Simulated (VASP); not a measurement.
# RbCaH3 (Cmmm) in VASP: a series of runs

RbCaH3 is run at these levels: r2SCAN; tasks: single point.

All numbers are computed with VASP 6.6.1; they aren't measurements. Logs are shortened: lines on timing, memory, paths and dates and some standing lists are left out, and cuts for length are marked.

### 1 The cell of the first run

The structure is orthorhombic, space group Cmmm (No. 65). The conventional cell has a = 6.302 Å, b = 6.559 Å, c = 4.547 Å, α = 90.00°, β = 90.00°, γ = 90.00°. Within 4.1 Å of Rb (site symmetry mmm) lie 12 H at 3.15 to 3.28 Å and 8 Ca at 3.89 to 3.99 Å. Within 3.0 Å of Ca (site symmetry mmm) lie 6 H at 2.27 Å. H (site symmetry mmm) has 2 Ca at 2.27 Å within 3.0 Å. H (site symmetry 2/m) has 2 Ca at 2.27 Å within 3.0 Å.

### 2 Single point, r2SCAN (strain -0.0400 x Voigt [0, 0, 0, 1, 0, 0])

POSCAR

```
RbCaH3
1.0
    4.5470000000      0.0000000000      0.0000000000
    0.0000000000      4.5470000000     -0.0909400000
    0.0000000000     -0.0909400000      4.5470000000
Rb Ca H
1 1 3
Direct
    0.0000000000      0.0000000000      0.0000000000
    0.5000000000      0.5000000000      0.5000000000
    0.0000000000      0.5000000000      0.5000000000
    0.5000000000      0.0000000000      0.5000000000
    0.5000000000      0.5000000000      0.0000000000
```

INCAR.step1

```
SYSTEM = RbCaH3
PREC = Accurate
ENCUT = 520
ISMEAR = 0
SIGMA = 0.05
LREAL = .FALSE.
LASPH = .TRUE.
NELM = 100
NBANDS = 19
GGA = PE
ALGO = Normal
EDIFF = 1E-4
LWAVE = .TRUE.
LCHARG = .FALSE.
```

INCAR.step2

```
SYSTEM = RbCaH3
PREC = Accurate
ENCUT = 520
EDIFF = 1E-6
ISMEAR = 0
SIGMA = 0.05
LREAL = .FALSE.
LASPH = .TRUE.
NELM = 100
ALGO = Normal
ISIF = 2
LWAVE = .FALSE.
LCHARG = .FALSE.
METAGGA = R2SCAN
LMIXTAU = .TRUE.
NBANDS = 19
ISTART = 1
```

KPOINTS

```
Automatic mesh
0
G
  6 6 6
  0 0 0
```

Potentials or basis: VASP PAW PBE potentials, release 64 (Rb_sv, Ca_sv, H).

On the command line:

```bash
$ cat potpaw_PBE.64/Rb_sv/POTCAR potpaw_PBE.64/Ca_sv/POTCAR potpaw_PBE.64/H/POTCAR > POTCAR
$ cp INCAR.step1 INCAR
$ mpirun -np 1 vasp_std > vasp.out
$ cp INCAR.step2 INCAR
$ mpirun -np 1 vasp_std > vasp.out
```

OUTCAR:

```text
SYSTEM = RbCaH3
   PREC = Accurate
   ENCUT = 520
   EDIFF = 1E-6
   ISMEAR = 0
   LREAL = .FALSE.
   LASPH = .TRUE.
   NELM = 100
   ISIF = 2
   METAGGA = R2SCAN
   ISTART = 1

 ion  position               nearest neighbor table
   1  0.000  0.000  0.000-   3 3.15   3 3.15   5 3.22   4 3.22   5 3.22   4 3.22   4 3.22   5 3.22
                             4 3.22   5 3.22   3 3.28   3 3.28   2 3.89   2 3.89   2 3.89   2 3.89
   2  0.500  0.500  0.500-   1 3.89   1 3.89   1 3.89   1 3.89   1 3.99   1 3.99   1 3.99   1 3.99

   3  0.000  0.500  0.500-   1 3.15   1 3.15   1 3.28   1 3.28
   4  0.500  0.000  0.500-   1 3.22   1 3.22   1 3.22   1 3.22
   5  0.500  0.500  0.000-   1 3.22   1 3.22   1 3.22   1 3.22

  LATTYP: Found a base centered orthorhombic cell.
 ALAT       =     6.3018204867
 B/A-ratio  =     1.0408163265
 C/A-ratio  =     0.7215375318

  Lattice vectors:

 A1 = (   0.0000000000,   4.5470000000,  -0.0909400000)
 A2 = (   0.0000000000,  -0.0909400000,   4.5470000000)
 A3 = (   4.5470000000,   0.0000000000,   0.0000000000)

Analysis of symmetry for initial positions (statically):
=====================================================================
 Subroutine PRICEL returns:
 Original cell was already a primitive cell.

 Routine SETGRP: Setting up the symmetry group for a
 base centered orthorhombic supercell.

 Subroutine GETGRP returns: Found  8 space group operations
 (whereof  8 operations were pure point group operations)
 out of a pool of  8 trial point group operations.

The static configuration has the point symmetry D_2h.

Analysis of symmetry for dynamics (positions and initial velocities):
=====================================================================
 Subroutine PRICEL returns:
 Original cell was already a primitive cell.

 Routine SETGRP: Setting up the symmetry group for a
 base centered orthorhombic supercell.

 Subroutine GETGRP returns: Found  8 space group operations
 (whereof  8 operations were pure point group operations)
 out of a pool of  8 trial point group operations.

The dynamic configuration has the point symmetry D_2h.

 Subroutine INISYM returns: Found  8 space group operations
 (whereof  8 operations are pure point group operations),
 and found     1 'primitive' translations

[... 93 lines left out ...]
   ICHARG =      0    charge: 1-file 2-atom 10-const
   ISPIN  =      1    spin polarized calculation?
   LNONCOLLINEAR =      F non collinear calculations
   LSORBIT =      F    spin-orbit coupling
   LASPH  =      T    aspherical Exc in radial PAW
   ENCUT  =  520.0 eV  38.22 Ry    6.18 a.u.   8.45  8.46  8.46*2*pi/ulx,y,z
   NELM   =    100;   NELMIN=  2; NELMDL=  0     # of ELM steps
   EDIFF  = 0.1E-05   stopping-criterion for ELM
   LREAL  =      F    real-space projection
   EDIFFG = 0.1E-04   stopping-criterion for IOM
   NSW    =      0    number of steps for IOM
   IBRION =     -1    ionic relax: 0-MD 1-quasi-New 2-CG
   NFREE  =      0    steps in history (QN), initial steepest desc. (CG)
   ISIF   =      2    stress and relaxation
   ISYM   =      2    0-nonsym 1-usesym 2-fastsym
   POTIM  = 0.5000    time-step for ionic-motion
   TEBEG  =    0.0;   TEEND  =   0.0 temperature during run
   PSTRESS=    0.0 pullay stress
   NELECT =      22.0000    total number of electrons
   NUPDOWN=      -1.0000    fix difference up-down
   EMIN   =  10.00;   EMAX   =-10.00  energy-range for DOS
   EFERMI =   0.00;   METHOD = LEGACY
   ISMEAR =     0;   SIGMA  =   0.05  broadening in eV -4-tet -1-fermi 0-gaus
   EFERMI_NEDOS =   21; number of points for ismear=-14 and -15
   IALGO  =     38    algorithm
   IMIX   =      4    mixing-type and parameters
     AMIX     =   0.40;   BMIX     =  1.00
     AMIX_MAG =   1.60;   BMIX_MAG =  1.00
  volume/ion in A,a.u.               =      18.79       126.83
  Fermi-wavevector in a.u.,A,eV,Ry     =   1.008979  1.906693 13.851250  1.018038
  Thomas-Fermi vector in A             =   2.141879
   LORBIT       =      0    0 simple, 1 ext, 2 COOP (PROOUT), +10 PAW based schemes
   METAGGA = R2SCAN    functional components
   LHFCALC =     F    Hartree Fock is set to
   AEXX    =    0.0000 exact exchange contribution
   IVDW    =     0    specifies the selected vdW correction
   LEPSILON=     F    determine dielectric tensor
   LRPA    =     F    only Hartree local field effects (RPA)
 non-spin polarized calculation
 Gauss-broadening in eV      SIGMA  =   0.05
  energy-cutoff  :      520.00
  volume of cell :       93.97
 maximum number of plane-waves:      2556
 NGX is ok and might be reduce to    36
   NGX = 17   NGY = 17   NGZ = 17

 number of electron      22.0000000 magnetization

 Free energy of the ion-electron system (eV)
  ---------------------------------------------------
  ext. energy  EPLUGINS =         0.00000000
  ---------------------------------------------------
  free energy    TOTEN  =       -33.77869414 eV

  energy without entropy =      -33.77869414  energy(sigma->0) =      -33.77869414

 E-fermi :  -1.2759     XC(G=0):  -8.1019

 val. band max:       -1.4802968723   @ k =   0.0000   0.5000   0.5000
 cond. band min:       2.1953289553   @ k =   0.0000   0.5000   0.5000
 fundamental gap:      3.6756258276
 Fermi energy:        -1.2758702934

 k-point     1 :       0.0000    0.0000    0.0000
  band No.  band energies     occupation
      1     -41.5286      2.00000
      2     -27.6931      2.00000
      3     -21.6765      2.00000
      4     -21.6611      2.00000
      5     -21.6453      2.00000
      6     -11.2116      2.00000
[... 505 lines left out ...]
      6     -11.3491      2.00000
[... 11 lines left out ...]
     18       7.2657      0.00000
     19       7.4043      0.00000

 [... further k-points ...]
[... 5 lines left out ...]
  --------------------------------------------------------------------------------------
  -------------------------------------------------------------------------------------
  Total       -0.2638872     -0.2627266     -0.2627266      0.0000000      0.4484987      0.0000000
  in kB       -4.4991226     -4.4793353     -4.4793353      0.0000000      7.6466403      0.0000000
  external PRESSURE =      -4.4859311 kB  Pullay stress =       0.0000000 kB

 VOLUME and BASIS-vectors are now :
 -----------------------------------------------------------------------------
  energy-cutoff  :      520.00
  volume of cell :       93.97
      direct lattice vectors                 reciprocal lattice vectors
     4.547000000  0.000000000  0.000000000     0.219925225  0.000000000  0.000000000
     0.000000000  4.547000000 -0.090940000     0.000000000  0.220013231  0.004400265
     0.000000000 -0.090940000  4.547000000     0.000000000  0.004400265  0.220013231

 POSITION                                       TOTAL-FORCE (eV/Angst)
 -----------------------------------------------------------------------------------
      0.00000      0.00000      0.00000         0.000000      0.000000      0.000000
      2.27350      2.22803      2.22803         0.000000     -0.000000      0.000000
      0.00000      2.22803      2.22803         0.000000      0.000000      0.000000
      2.27350     -0.04547      2.27350         0.000000      0.000000      0.000000
      2.27350      2.27350     -0.04547         0.000000      0.000000      0.000000
 -----------------------------------------------------------------------------------
    total drift:                                0.000000      0.000000      0.000000

  FREE ENERGIE OF THE ION-ELECTRON SYSTEM (eV)
  ---------------------------------------------------
  free  energy   TOTEN  =       -33.7786941424 eV

  energy  without entropy=      -33.7786941424  energy(sigma->0) =      -33.77869414
```

OSZICAR.step1:

```text
N       E                     dE             d eps       ncg     rms          rms(c)
DAV:   1     0.144047769127E+03    0.14405E+03   -0.10274E+04  1976   0.103E+03
DAV:   2    -0.667947611025E+01   -0.15073E+03   -0.14654E+03  2260   0.257E+02
DAV:   3    -0.161585224115E+02   -0.94790E+01   -0.94450E+01  3518   0.557E+01
DAV:   4    -0.164578390179E+02   -0.29932E+00   -0.29900E+00  2724   0.784E+00
DAV:   5    -0.164657680066E+02   -0.79290E-02   -0.79284E-02  2996   0.964E-01    0.685E+00
DAV:   6    -0.152754515606E+02    0.11903E+01   -0.10239E+00  2183   0.376E+00    0.362E+00
DAV:   7    -0.149099979069E+02    0.36545E+00   -0.13833E+00  2348   0.418E+00    0.118E+00
DAV:   8    -0.149270723067E+02   -0.17074E-01   -0.13230E-01  2634   0.172E+00    0.315E-01
DAV:   9    -0.149235258235E+02    0.35465E-02   -0.85246E-03  2449   0.439E-01    0.897E-02
DAV:  10    -0.149235109822E+02    0.14841E-04   -0.22899E-03  2743   0.252E-01    0.451E-02
DAV:  11    -0.149235175858E+02   -0.66036E-05   -0.15176E-04  1859   0.632E-02
   1 F= -.14923518E+02 E0= -.14923518E+02  d E =-.141250E-12
```

It took 5.8 min on 1 thread of Oxide Virtual Turin-like, shared host; peak memory 0.25 GiB.

Results:

```
Free energy            : -33.7787 eV
Pressure               : -0.4 GPa
Band gap on the k mesh : 3.68 eV, direct
```

Caveat: the cell differs from its parent crystal (strain -0.0400 x Voigt [0, 0, 0, 1, 0, 0]); the PAW data sets were made with another functional, which shifts forces and pressure a little.

### 3 Single point, r2SCAN (strain +0.0350 x Voigt [0, 0, 0, 1, 0, 0])

Changes to POSCAR since step 2:

```diff
@@ -3,4 +3,4 @@
     4.5470000000      0.0000000000      0.0000000000
-    0.0000000000      4.5470000000     -0.0909400000
-    0.0000000000     -0.0909400000      4.5470000000
+    0.0000000000      4.5470000000      0.0795725000
+    0.0000000000      0.0795725000      4.5470000000
 Rb Ca H
```

INCAR.step1

```
SYSTEM = RbCaH3
ALGO = Normal ; EDIFF = 1E-4
ENCUT = 520 ; GGA = PE
ISMEAR = 0 ; LASPH = .TRUE.
LCHARG = .FALSE. ; LREAL = .FALSE.
LWAVE = .TRUE. ; NBANDS = 19
NELM = 80 ; PREC = Accurate
SIGMA = 0.05
```

INCAR.step2

```
SYSTEM = RbCaH3
ALGO = Normal ; EDIFF = 1E-7
ENCUT = 520 ; ISIF = 2
ISMEAR = 0 ; ISTART = 1
LASPH = .TRUE. ; LCHARG = .TRUE.
LELF = .TRUE. ; LMIXTAU = .TRUE.
LREAL = .FALSE. ; LVHAR = .TRUE.
LWAVE = .FALSE. ; METAGGA = R2SCAN
NBANDS = 19 ; NELM = 80
PREC = Accurate ; SIGMA = 0.05
```

KPOINTS

```
k-points
0
G
  6 6 6
  0 0 0
```

Potentials or basis: VASP PAW PBE potentials, release 64 (Rb_sv, Ca_sv, H).

On the command line:

```bash
$ cat potpaw_PBE.64/Rb_sv/POTCAR potpaw_PBE.64/Ca_sv/POTCAR potpaw_PBE.64/H/POTCAR > POTCAR
$ cp INCAR.step1 INCAR
$ mpirun -np 1 vasp_std > vasp.out
$ cp INCAR.step2 INCAR
$ mpirun -np 1 vasp_std > vasp.out
```

OUTCAR:

```text
SYSTEM = RbCaH3
   EDIFF = 1E-7
   ENCUT = 520
   ISIF = 2
   ISMEAR = 0
   ISTART = 1
   LASPH = .TRUE.
   LREAL = .FALSE.
   METAGGA = R2SCAN
   NELM = 80
   PREC = Accurate

 ion  position               nearest neighbor table
   1  0.000  0.000  0.000-   3 3.16   3 3.16   4 3.22   4 3.22   5 3.22   5 3.22   4 3.22   5 3.22
                             4 3.22   5 3.22   3 3.27   3 3.27   2 3.89   2 3.89   2 3.89   2 3.89
   2  0.500  0.500  0.500-   1 3.89   1 3.89   1 3.89   1 3.89   1 3.98   1 3.98   1 3.98   1 3.98

[... 737 lines left out ...]
  --------------------------------------------------------------------------------------
  -------------------------------------------------------------------------------------
  Total       -0.2685926     -0.2677815     -0.2677815      0.0000000     -0.3921752      0.0000000
  in kB       -4.5789166     -4.5650902     -4.5650902      0.0000000     -6.6857304      0.0000000
  external PRESSURE =      -4.5696990 kB  Pullay stress =       0.0000000 kB

 VOLUME and BASIS-vectors are now :
 -----------------------------------------------------------------------------
  energy-cutoff  :      520.00
  volume of cell :       93.98
      direct lattice vectors                 reciprocal lattice vectors
     4.547000000  0.000000000  0.000000000     0.219925225  0.000000000  0.000000000
     0.000000000  4.547000000  0.079572500     0.000000000  0.219992598 -0.003849870
     0.000000000  0.079572500  4.547000000     0.000000000 -0.003849870  0.219992598

 POSITION                                       TOTAL-FORCE (eV/Angst)
 -----------------------------------------------------------------------------------
      0.00000      0.00000      0.00000         0.000000      0.000000      0.000000
      2.27350      2.31329      2.31329         0.000000     -0.000000      0.000000
      0.00000      2.31329      2.31329         0.000000      0.000000      0.000000
      2.27350      0.03979      2.27350         0.000000      0.000000      0.000000
      2.27350      2.27350      0.03979         0.000000      0.000000      0.000000
 -----------------------------------------------------------------------------------
    total drift:                                0.000000      0.000000      0.000000

  FREE ENERGIE OF THE ION-ELECTRON SYSTEM (eV)
  ---------------------------------------------------
  free  energy   TOTEN  =       -33.7807874428 eV

  energy  without entropy=      -33.7807874428  energy(sigma->0) =      -33.78078744
```

OSZICAR.step1:

```text
N       E                     dE             d eps       ncg     rms          rms(c)
DAV:   1     0.141871360307E+03    0.14187E+03   -0.10280E+04  1976   0.104E+03
DAV:   2    -0.713950375515E+01   -0.14901E+03   -0.14560E+03  2321   0.257E+02
DAV:   3    -0.161674630258E+02   -0.90280E+01   -0.89970E+01  3585   0.548E+01
DAV:   4    -0.164594408753E+02   -0.29198E+00   -0.29175E+00  2672   0.757E+00
DAV:   5    -0.164672757087E+02   -0.78348E-02   -0.78339E-02  2992   0.947E-01    0.685E+00
DAV:   6    -0.152772524347E+02    0.11900E+01   -0.10276E+00  2180   0.376E+00    0.362E+00
DAV:   7    -0.149121925299E+02    0.36506E+00   -0.13815E+00  2353   0.418E+00    0.118E+00
DAV:   8    -0.149290272970E+02   -0.16835E-01   -0.13029E-01  2642   0.172E+00    0.313E-01
DAV:   9    -0.149255345340E+02    0.34928E-02   -0.83731E-03  2474   0.435E-01    0.911E-02
DAV:  10    -0.149255025522E+02    0.31982E-04   -0.23203E-03  2734   0.255E-01    0.444E-02
DAV:  11    -0.149255103105E+02   -0.77583E-05   -0.15830E-04  1853   0.643E-02
   1 F= -.14925510E+02 E0= -.14925510E+02  d E =-.724367E-15
```

It took 8.1 min on 1 thread of Oxide Virtual Turin-like, shared host; peak memory 0.25 GiB.

Results:

```yaml
Free_energy: -33.7808 eV
Pressure: -0.5 GPa
Band_gap_on_the_k_mesh: 3.69 eV, direct
```

Stress tensor (GPa, compression positive):
```
-0.46  0.00  0.00
 0.00 -0.46 -0.67
 0.00 -0.67 -0.46
```

Levels at points of the mesh, in eV from the valence-band top:
```csv
k point,band 9,band 10,band 11,band 12,band 13,band 14
"(0.00, 0.00, 0.00)",-2.74,-0.42,-0.41,6.71,6.76,6.86
"(0.50, 0.00, 0.00)",-1.54,-0.71,-0.19,6.23,6.25,6.42
"(0.00, 0.50, 0.00)",-1.53,-0.70,-0.20,6.24,6.24,6.40
"(0.50, 0.50, 0.00)",-1.17,-0.09,-0.08,3.69,5.62,5.63
"(0.00, 0.50, 0.50)",-1.17,-0.17,0.00,3.69,5.62,5.63
"(0.50, 0.50, 0.50)",-0.34,-0.27,-0.18,4.87,4.94,5.02
```

Caveat: the cell differs from its parent crystal (strain +0.0350 x Voigt [0, 0, 0, 1, 0, 0]); the PAW data sets were made with another functional, which shifts forces and pressure a little.

### 4 Single point, r2SCAN (strain +0.0300 x Voigt [0, 0, 0, 1, 0, 0])

Changes to POSCAR since step 3:

```diff
@@ -3,4 +3,4 @@
     4.5470000000      0.0000000000      0.0000000000
-    0.0000000000      4.5470000000      0.0795725000
-    0.0000000000      0.0795725000      4.5470000000
+    0.0000000000      4.5470000000      0.0682050000
+    0.0000000000      0.0682050000      4.5470000000
 Rb Ca H
```

INCAR.step1

```
  PREC = Accurate
  ENCUT = 520
  ISMEAR = 0
  SIGMA = 0.05
  LREAL = False
  LASPH = True
  NELM = 100
  NBANDS = 19
  GGA = PE
  ALGO = Normal
  EDIFF = 1E-4
  LWAVE = True
  LCHARG = False
```

INCAR.step2

```
  PREC = Accurate
  ENCUT = 520
  EDIFF = 1E-6
  ISMEAR = 0
  SIGMA = 0.05
  LREAL = False
  LASPH = True
  NELM = 100
  ALGO = Normal
  ISIF = 2
  LWAVE = False
  LCHARG = True
  METAGGA = R2SCAN
  LMIXTAU = True
  LELF = True
  LVHAR = True
  NBANDS = 19
  ISTART = 1
```

KPOINTS

```
regular mesh
0
Gamma
  6 6 6
```

On the command line:

```bash
$ cat potpaw_PBE.64/Rb_sv/POTCAR potpaw_PBE.64/Ca_sv/POTCAR potpaw_PBE.64/H/POTCAR > POTCAR
$ cp INCAR.step1 INCAR
$ mpirun -np 1 vasp_std > vasp.out
$ cp INCAR.step2 INCAR
$ mpirun -np 1 vasp_std > vasp.out
```

Wall time 6.4 min (1 thread of Oxide Virtual Turin-like, shared host); peak memory 0.25 GiB.

Results (log left out):

* Free energy: -33.7826 eV
* Pressure: -0.5 GPa
* Band gap on the k mesh: 3.70 eV, direct

Stress tensor (GPa, compression positive):
```
-0.45  0.00  0.00
 0.00 -0.45 -0.57
 0.00 -0.57 -0.45
```

Levels at points of the mesh, in eV from the valence-band top:
| k point | band 9 | band 10 | band 11 | band 12 | band 13 | band 14 |
| --- | --- | --- | --- | --- | --- | --- |
| (0.00, 0.00, 0.00) | -2.73 | -0.41 | -0.40 | 6.73 | 6.78 | 6.86 |
| (0.50, 0.00, 0.00) | -1.52 | -0.69 | -0.18 | 6.25 | 6.26 | 6.43 |
| (0.00, 0.50, 0.00) | -1.52 | -0.69 | -0.19 | 6.25 | 6.25 | 6.41 |
| (0.50, 0.50, 0.00) | -1.15 | -0.07 | -0.07 | 3.71 | 5.63 | 5.64 |
| (0.00, 0.50, 0.50) | -1.16 | -0.14 | 0.00 | 3.70 | 5.63 | 5.64 |
| (0.50, 0.50, 0.50) | -0.32 | -0.25 | -0.18 | 4.89 | 4.95 | 5.02 |

Caveat: the cell differs from its parent crystal (strain +0.0300 x Voigt [0, 0, 0, 1, 0, 0]); the PAW data sets were made with another functional, which shifts forces and pressure a little. A k mesh can miss the band edges.

### 5 Overview

| cell | gap on the mesh (eV) | pressure (GPa) |
| --- | --- | --- |
| a = 4.547, b = 4.548, c = 4.548 Å, angles 92.3, 90.0, 90.0°, 5 atoms | 3.68 | -0.4 |
| a = 4.547, b = 4.548, c = 4.548 Å, angles 88.0, 90.0, 90.0°, 5 atoms | 3.69 | -0.5 |
| a = 4.547 Å, angles 88.3, 90.0, 90.0°, 5 atoms | 3.70 | -0.5 |

Alike in all rows: task single point; level r2SCAN; potentials or basis VASP PAW PBE potentials, release 64 (Rb_sv, Ca_sv, H); no spin polarisation; k mesh 6 × 6 × 6; cutoff (eV) 520; smearing gaussian 0.05 eV.

Caveats: the PAW data sets were made with another functional, which shifts forces and pressure a little.

Absolute energies hang on the potentials; compare differences alone.
